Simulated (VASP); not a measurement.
**Dynamics of GePt at finite temperature**

Aim: follow GePt in time and read averages from the run. The start is a cell from a database of measured crystal structures.

Calculated with VASP 6.6.1; LDA; plane waves and PAW (Pt, Ge).

Report form: the programs' logs are mostly left out.

**1. The structure**

The structure is orthorhombic, space group Pnma (No. 62). Conventional cell: a = 5.719 Å, b = 3.697 Å, c = 6.084 Å, α = 90.00°, β = 90.00°, γ = 90.00°. Pt has 6 Ge at 2.48 to 2.65 Å nearest. Nearest to Ge lie 6 Pt at 2.48 to 2.65 Å. Farther neighbours are not listed.

**2. Relax the host**

First cell and atoms are relaxed at a raised cutoff, so that later runs start from this functional's own cell.

INCAR reads:

```
SYSTEM = GePt
PREC = Accurate
ENCUT = 350
EDIFF = 1E-06
NELM = 120
ISMEAR = 0
SIGMA = 0.1
LREAL = .FALSE.
ALGO = Normal
GGA = CA
NBANDS = 36
LASPH = .TRUE.
LORBIT = 11
LWAVE = .FALSE.
LCHARG = .FALSE.
KPAR = 4
IBRION = 2
NSW = 40
ISIF = 3
EDIFFG = -0.02
POTIM = 0.4
```

POSCAR reads:

```
GePt
1.0
    5.7190000000      0.0000000000      0.0000000000
    0.0000000000      3.6970000000      0.0000000000
    0.0000000000      0.0000000000      6.0840000000
Pt Ge
4 4
Direct
    0.0005000000      0.7500000000      0.8092000000
    0.4995000000      0.2500000000      0.3092000000
    0.5005000000      0.7500000000      0.6908000000
    0.9995000000      0.2500000000      0.1908000000
    0.8150000000      0.7500000000      0.4100000000
    0.6850000000      0.2500000000      0.9100000000
    0.3150000000      0.7500000000      0.0900000000
    0.1850000000      0.2500000000      0.5900000000
```

KPOINTS reads:

```
Automatic mesh
0
Gamma
4 5 3
0 0 0
```

The projector-augmented-wave data sets are Pt and Ge (LDA family, release 64).

Command:

```console
> mpirun -np 4 vasp_std
```

It took 73 s on 4 MPI ranks of Intel Xeon Platinum 8488C (Sapphire Rapids), shared host; peak memory 0.71 GiB.

The k-mesh is coarse for a metal. The data set Ge keeps the semicore shell frozen, which is cheaper and a little less accurate. The run keeps the 8 symmetry operations of its start, so it cannot find a distortion of lower symmetry.

Step by step:

| step | energy less that of the first step (eV) | largest force (eV/Å) | pressure (GPa) | volume (Å³) |
| --- | --- | --- | --- | --- |
| 1 | 0.0000 | 0.1018 | -1.87 | 128.63 |
| 2 | 0.0033 | 0.0560 | 2.51 | 125.85 |
| 3 | -0.0081 | 0.0737 | 0.07 | 127.35 |
| 4 | -0.0089 | 0.0501 | 0.05 | 127.38 |
| 5 | -0.0097 | 0.0253 | 0.00 | 127.44 |
| 6 | -0.0103 | 0.0106 | -0.02 | 127.46 |
| 7 | -0.0105 | 0.0289 | -0.04 | 127.48 |
| 8 | -0.0105 | 0.0220 | -0.04 | 127.47 |
| 9 | -0.0108 | 0.0096 | 0.10 | 127.39 |

```csv
"conventional cell, symmetrised",before,after,change
a (Å),5.719,5.703,-0.3 %
b (Å),3.697,3.674,-0.6 %
c (Å),6.084,6.080,-0.1 %
volume (Å³/atom),16.08,15.92,-1.0 %
```

The atoms that moved most (Å, as changes of fractional coordinates times the final cell):

| atom | dx | dy | dz | length |
| --- | --- | --- | --- | --- |
| Ge7 | -0.005 | 0.000 | -0.015 | 0.016 |
| Ge5 | -0.005 | 0.000 | 0.015 | 0.016 |
| Ge8 | 0.005 | 0.000 | -0.015 | 0.016 |
| Ge6 | 0.005 | 0.000 | 0.015 | 0.016 |
| Pt1 | -0.004 | 0.000 | -0.009 | 0.009 |
| Pt4 | 0.004 | 0.000 | 0.009 | 0.009 |
| Pt3 | -0.004 | 0.000 | 0.009 | 0.009 |
| Pt2 | 0.004 | 0.000 | -0.009 | 0.009 |

The relaxed structure:

```cif
data_structure
_symmetry_space_group_name_H-M 'P 1'
_symmetry_Int_Tables_number 1
_cell_length_a 5.7027
_cell_length_b 3.6740
_cell_length_c 6.0802
_cell_angle_alpha 90.000
_cell_angle_beta 90.000
_cell_angle_gamma 90.000
_cell_volume 127.39
loop_
_atom_site_label
_atom_site_type_symbol
_atom_site_fract_x
_atom_site_fract_y
_atom_site_fract_z
_atom_site_occupancy
Pt1 Pt 0.99985 0.75000 0.80780 1
Pt2 Pt 0.50015 0.25000 0.30780 1
Pt3 Pt 0.49985 0.75000 0.69220 1
Pt4 Pt 0.00015 0.25000 0.19220 1
Ge5 Ge 0.81420 0.75000 0.41252 1
Ge6 Ge 0.68580 0.25000 0.91252 1
Ge7 Ge 0.31420 0.75000 0.08748 1
Ge8 Ge 0.18580 0.25000 0.58748 1
```

Numbers from this step:

```
electronic cycles                               : 57
electrons                                       : 56
free energy (TOTEN)                             : -54.8147 eV
energy at zero smearing                         : -54.8071 eV
Fermi energy                                    : 9.142 eV
labelled metallic, from the levels on this mesh : yes
```

The run ended after 9 ionic steps, 0.011 eV below its first step, once forces and stress met EDIFFG = -0.02.

**3. Molecular dynamics**

System of this step: GePt. Symmetry: Pnma, No. 62, orthorhombic system. The conventional cell has a = 5.703 Å, b = 3.674 Å, c = 6.080 Å, α = 90.00°, β = 90.00°, γ = 90.00°. Pt has 6 Ge at 2.47 to 2.64 Å nearest. Nearest to Ge lie 6 Pt at 2.47 to 2.64 Å. Farther neighbours are not listed.

Few k-points, a looser threshold and, at fixed cell, a modest cutoff make many steps affordable, at some cost in the accuracy of forces and more in that of pressure. The electronic smearing is set to the highest ionic temperature of the stage, and to no less than 300 K.

INCAR reads:

```
SYSTEM = GePt
PREC = Normal
ENCUT = 220
EDIFF = 1E-04
NELM = 120
ISMEAR = -1
SIGMA = 0.1551
LREAL = Auto
ALGO = VeryFast
GGA = CA
NBANDS = 136
LASPH = .TRUE.
LWAVE = .FALSE.
LCHARG = .FALSE.
KPAR = 4
IBRION = 0
NSW = 150
POTIM = 2
TEBEG = 1800
TEEND = 1800
ISYM = 0
ISIF = 2
NELMIN = 4
MAXMIX = 40
NBLOCK = 1
RANDOM_SEED = 128277 0 0
NWRITE = 1
MDALGO = 1
ANDERSEN_PROB = 0
```

POSCAR reads:

```
GePt
1.0
   -5.7026882759      3.6740278451      6.0801853390
    5.7026882759     -3.6740278451      6.0801853390
    5.7026882759      3.6740278451     -6.0801853390
Pt Ge
16 16
Direct
    0.7788982585      0.9038254422      0.8749271838
    0.2788982585      0.4038254422      0.8749271838
    0.2788982585      0.9038254422      0.3749271838
    0.7788982585      0.4038254422      0.3749271838
    0.2788982585      0.4039710747      0.3750728163
    0.7788982585      0.9039710747      0.3750728163
    0.7788982585      0.4039710747      0.8750728163
    0.2788982585      0.9039710747      0.8750728163
    0.7211017416      0.5960289253      0.6249271838
    0.2211017416      0.0960289253      0.6249271838
    0.2211017416      0.5960289253      0.1249271838
    0.7211017416      0.0960289253      0.1249271838
    0.2211017416      0.0961745578      0.1250728162
    0.7211017416      0.5961745578      0.1250728162
    0.7211017416      0.0961745578      0.6250728163
    0.2211017416      0.5961745578      0.6250728163
    0.5812616428      0.6133633862      0.7821017435
    0.0812616428      0.1133633862      0.7821017435
    0.0812616428      0.6133633862      0.2821017435
    0.5812616428      0.1133633862      0.2821017435
    0.5812616427      0.7991598993      0.4678982566
    0.0812616428      0.2991598993      0.4678982566
    0.0812616427      0.7991598993      0.9678982566
    0.5812616428      0.2991598993      0.9678982566
    0.4187383572      0.2008401007      0.5321017435
    0.9187383572      0.7008401007      0.5321017435
    0.9187383572      0.2008401007      0.0321017435
    0.4187383573      0.7008401007      0.0321017435
    0.4187383573      0.3866366138      0.2178982566
    0.9187383572      0.8866366138      0.2178982566
    0.9187383572      0.3866366138      0.7178982566
    0.4187383573      0.8866366138      0.7178982566
```

KPOINTS reads:

```
Automatic mesh
0
Gamma
2 2 2
0 0 0
```

Command:

```console
> mpirun -np 4 vasp_std
```

Elapsed: 54 min, on 4 MPI ranks; peak memory 1.6 GiB.

Rows from the run:

```csv
time (fs),T (K),potential (meV/atom),conserved (meV/atom)
2.0,1800,0.0,0.00
22.0,1234,70.9,0.05
42.0,605,149.7,0.12
62.0,765,129.6,0.02
82.0,827,121.8,0.01
102.0,663,142.4,0.05
122.0,673,141.1,0.04
142.0,739,132.8,0.01
160.0,690,139.0,0.04
180.0,834,121.0,0.02
200.0,1115,85.7,-0.03
220.0,1113,86.0,0.02
240.0,1084,89.6,-0.02
260.0,917,110.6,-0.01
280.0,710,136.5,0.01
300.0,807,124.4,-0.02
```

Mean square displacement at the end: Pt 0.039 Å², Ge 0.051 Å².

Positions (Å) and forces (eV/Å) at 300.0 fs:

```xyz
32
Lattice="-5.703 3.674 6.080 5.703 -3.674 6.080 5.703 3.674 -6.080" Properties=species:S:1:pos:R:3:forces:R:3 pbc="T T T"
Pt    5.695    2.688    4.986   -0.938    0.499    0.604
Pt    5.700    2.961   -1.174   -0.049   -0.492   -0.285
Pt    5.765   -1.050    5.026   -1.918    1.801   -0.366
Pt    0.126    2.849    4.590    0.190   -0.439    1.460
Pt    2.891    0.882    1.987   -0.723   -1.341   -1.393
Pt    2.750    0.902    7.902   -0.098    1.042    1.257
Pt    2.887    4.538    1.649   -1.125    0.203    2.263
Pt    8.614    1.018    2.007   -1.568    0.287   -0.023
Pt    2.938    2.774    4.205   -1.036   -0.038   -0.103
Pt    2.790    2.775   -1.876    0.474   -0.617   -0.159
Pt    2.918   -0.945    4.218   -1.119   -0.545   -0.174
Pt   -2.589    2.651    4.403   -1.553    1.840   -1.927
Pt   -0.173    0.988    1.253    0.800   -0.725   -1.893
Pt   -0.114    0.938    7.375    0.959   -0.714   -1.008
Pt    0.009    4.552    1.012    0.110    0.693    0.454
Pt    5.913    0.848    1.253   -0.691    0.282    0.189
Ge    4.385    2.624    2.301    1.947    0.946    0.441
Ge    4.434    2.779   -3.707    0.815   -1.036    0.531
Ge    4.667   -1.027    2.603   -0.122    1.620   -0.076
Ge   -1.151    2.932    2.316   -0.116   -0.300    1.120
Ge    3.850    0.878    5.427    0.523    0.306    1.115
Ge    4.175    0.856   -0.460   -0.871    0.698   -0.577
Ge    9.312    0.886   -0.399    1.148    0.455   -0.205
Ge    3.864    4.556   -0.510    1.409   -1.465   -0.422
Ge    1.837    2.685    0.405    0.754   -0.586    1.591
Ge    1.727    2.747    6.601   -0.187   -0.251   -0.123
Ge   -3.908    2.738    6.588   -0.069    0.849    0.169
Ge    1.657   -0.766    6.693   -0.221   -1.463   -0.717
Ge    0.991    0.956    3.367   -0.223   -0.346    1.212
Ge    0.716    0.863    9.806    2.190   -0.824   -1.803
Ge    1.042    4.707    3.482    0.361    0.936   -0.722
Ge    6.683    1.041    3.654    0.930   -1.275   -0.432
```

Numbers from this step:

```yaml
electronic_cycles: 618
electrons: 224
mean_temperature_over_the_second_half: 913.9 K
mean_potential_energy_over_the_second_half: -6.732 eV/atom
drift_of_conserved_energy: -0.2358 meV/atom/ps
```

The pair distribution g(r) has structure finer than the step of the table below, so its rows give means over 0.25 Å, whole bins alone (the curve runs from 0.0429 to 5.96 Å). Peaks (Å: height): Pt-Pt 2.871: 3.19, 3.729: 0.881, 4.586: 3.11; Pt-Ge 2.443: 6.56, 4.414: 1.84; Ge-Ge 3.129: 1.54, 3.557: 3.60, 5.014: 1.52.

Second half of the stage. The pair distribution g(r) by r; means over each step:

```
r (Å)   Pt-Pt    Pt-Ge   Ge-Ge
 1.75       0        0       0
 2.00       0  0.00560       0
 2.25       0     1.01       0
 2.50  0.0588     5.50  0.0221
 2.75    1.52     2.33   0.437
 3.00    2.41    0.391    1.34
 3.25   0.656   0.0434    1.21
 3.50   0.609   0.0838    2.96
 3.75   0.800    0.383    2.17
 4.00   0.591    0.470   0.889
 4.25    1.26     1.34   0.527
 4.50    2.69     1.69   0.172
 4.75    2.05    0.819   0.445
 5.00   0.410    0.838    1.25
 5.25  0.0457     1.25   0.663
 5.50   0.198     1.05   0.461
 5.75   0.565     1.43   0.899
```

Beyond half the shortest lattice vector, 3.7 Å, g(r) counts periodic images.

From every step, with the plain mean of all displacements taken off; figures from the saved frames alone differ a little. Table of mean square displacement by time:

```csv
time (fs),Pt (Å²),Ge (Å²)
10,0.0023,0.0054
20,0.0088,0.0186
30,0.0184,0.0325
40,0.0296,0.0404
50,0.0409,0.0402
60,0.0516,0.0356
70,0.0606,0.0318
80,0.0673,0.0327
90,0.0713,0.0388
100,0.0728,0.0479
110,0.0721,0.0571
120,0.0701,0.064
130,0.0674,0.0682
140,0.0645,0.0701
150,0.0613,0.0698
160,0.0576,0.0667
170,0.0532,0.0605
180,0.048,0.0519
190,0.0426,0.0431
200,0.0375,0.0365
210,0.0333,0.0334
220,0.0303,0.0336
230,0.0286,0.0358
240,0.0286,0.0394
250,0.0301,0.0438
260,0.033,0.0481
270,0.0363,0.0509
280,0.0392,0.0514
290,0.0409,0.0496
```

**4. Summary of results**

| Item | Value |
| --- | --- |
| stage 1 (nve, from 1800 K) | mean temperature over the second half 914 K |

What this shows: Over the second half of the last stage the temperature averages 914 K (no thermostat; its first frame stands at 1800 K). The stage lasts 298 fs, and over its second half the mean square displacements average 0.039 Å² for Pt and 0.047 Å² for Ge. In the last stage all atoms vibrate about fixed places. The run is short and the cell small, so averages carry sampling noise and a crystal can overheat past its melting point. Pair distances beyond half the cell's width count periodic images.

[Lines on the potential files, build, host, timing and source positions are cut from VASP's logs without a mark.]

[Logs are printed without paths, hosts, clocks, repeated set-up lines and the standing remarks that a program may print on its own settings, such as how far it seeks lower states.]

[Hosts, paths, dates, database ids (printed as entryN), source tags and the programs' standing remarks are cut or masked in the printed files.]

[Runs that stopped without an error message from VASP are left out.]
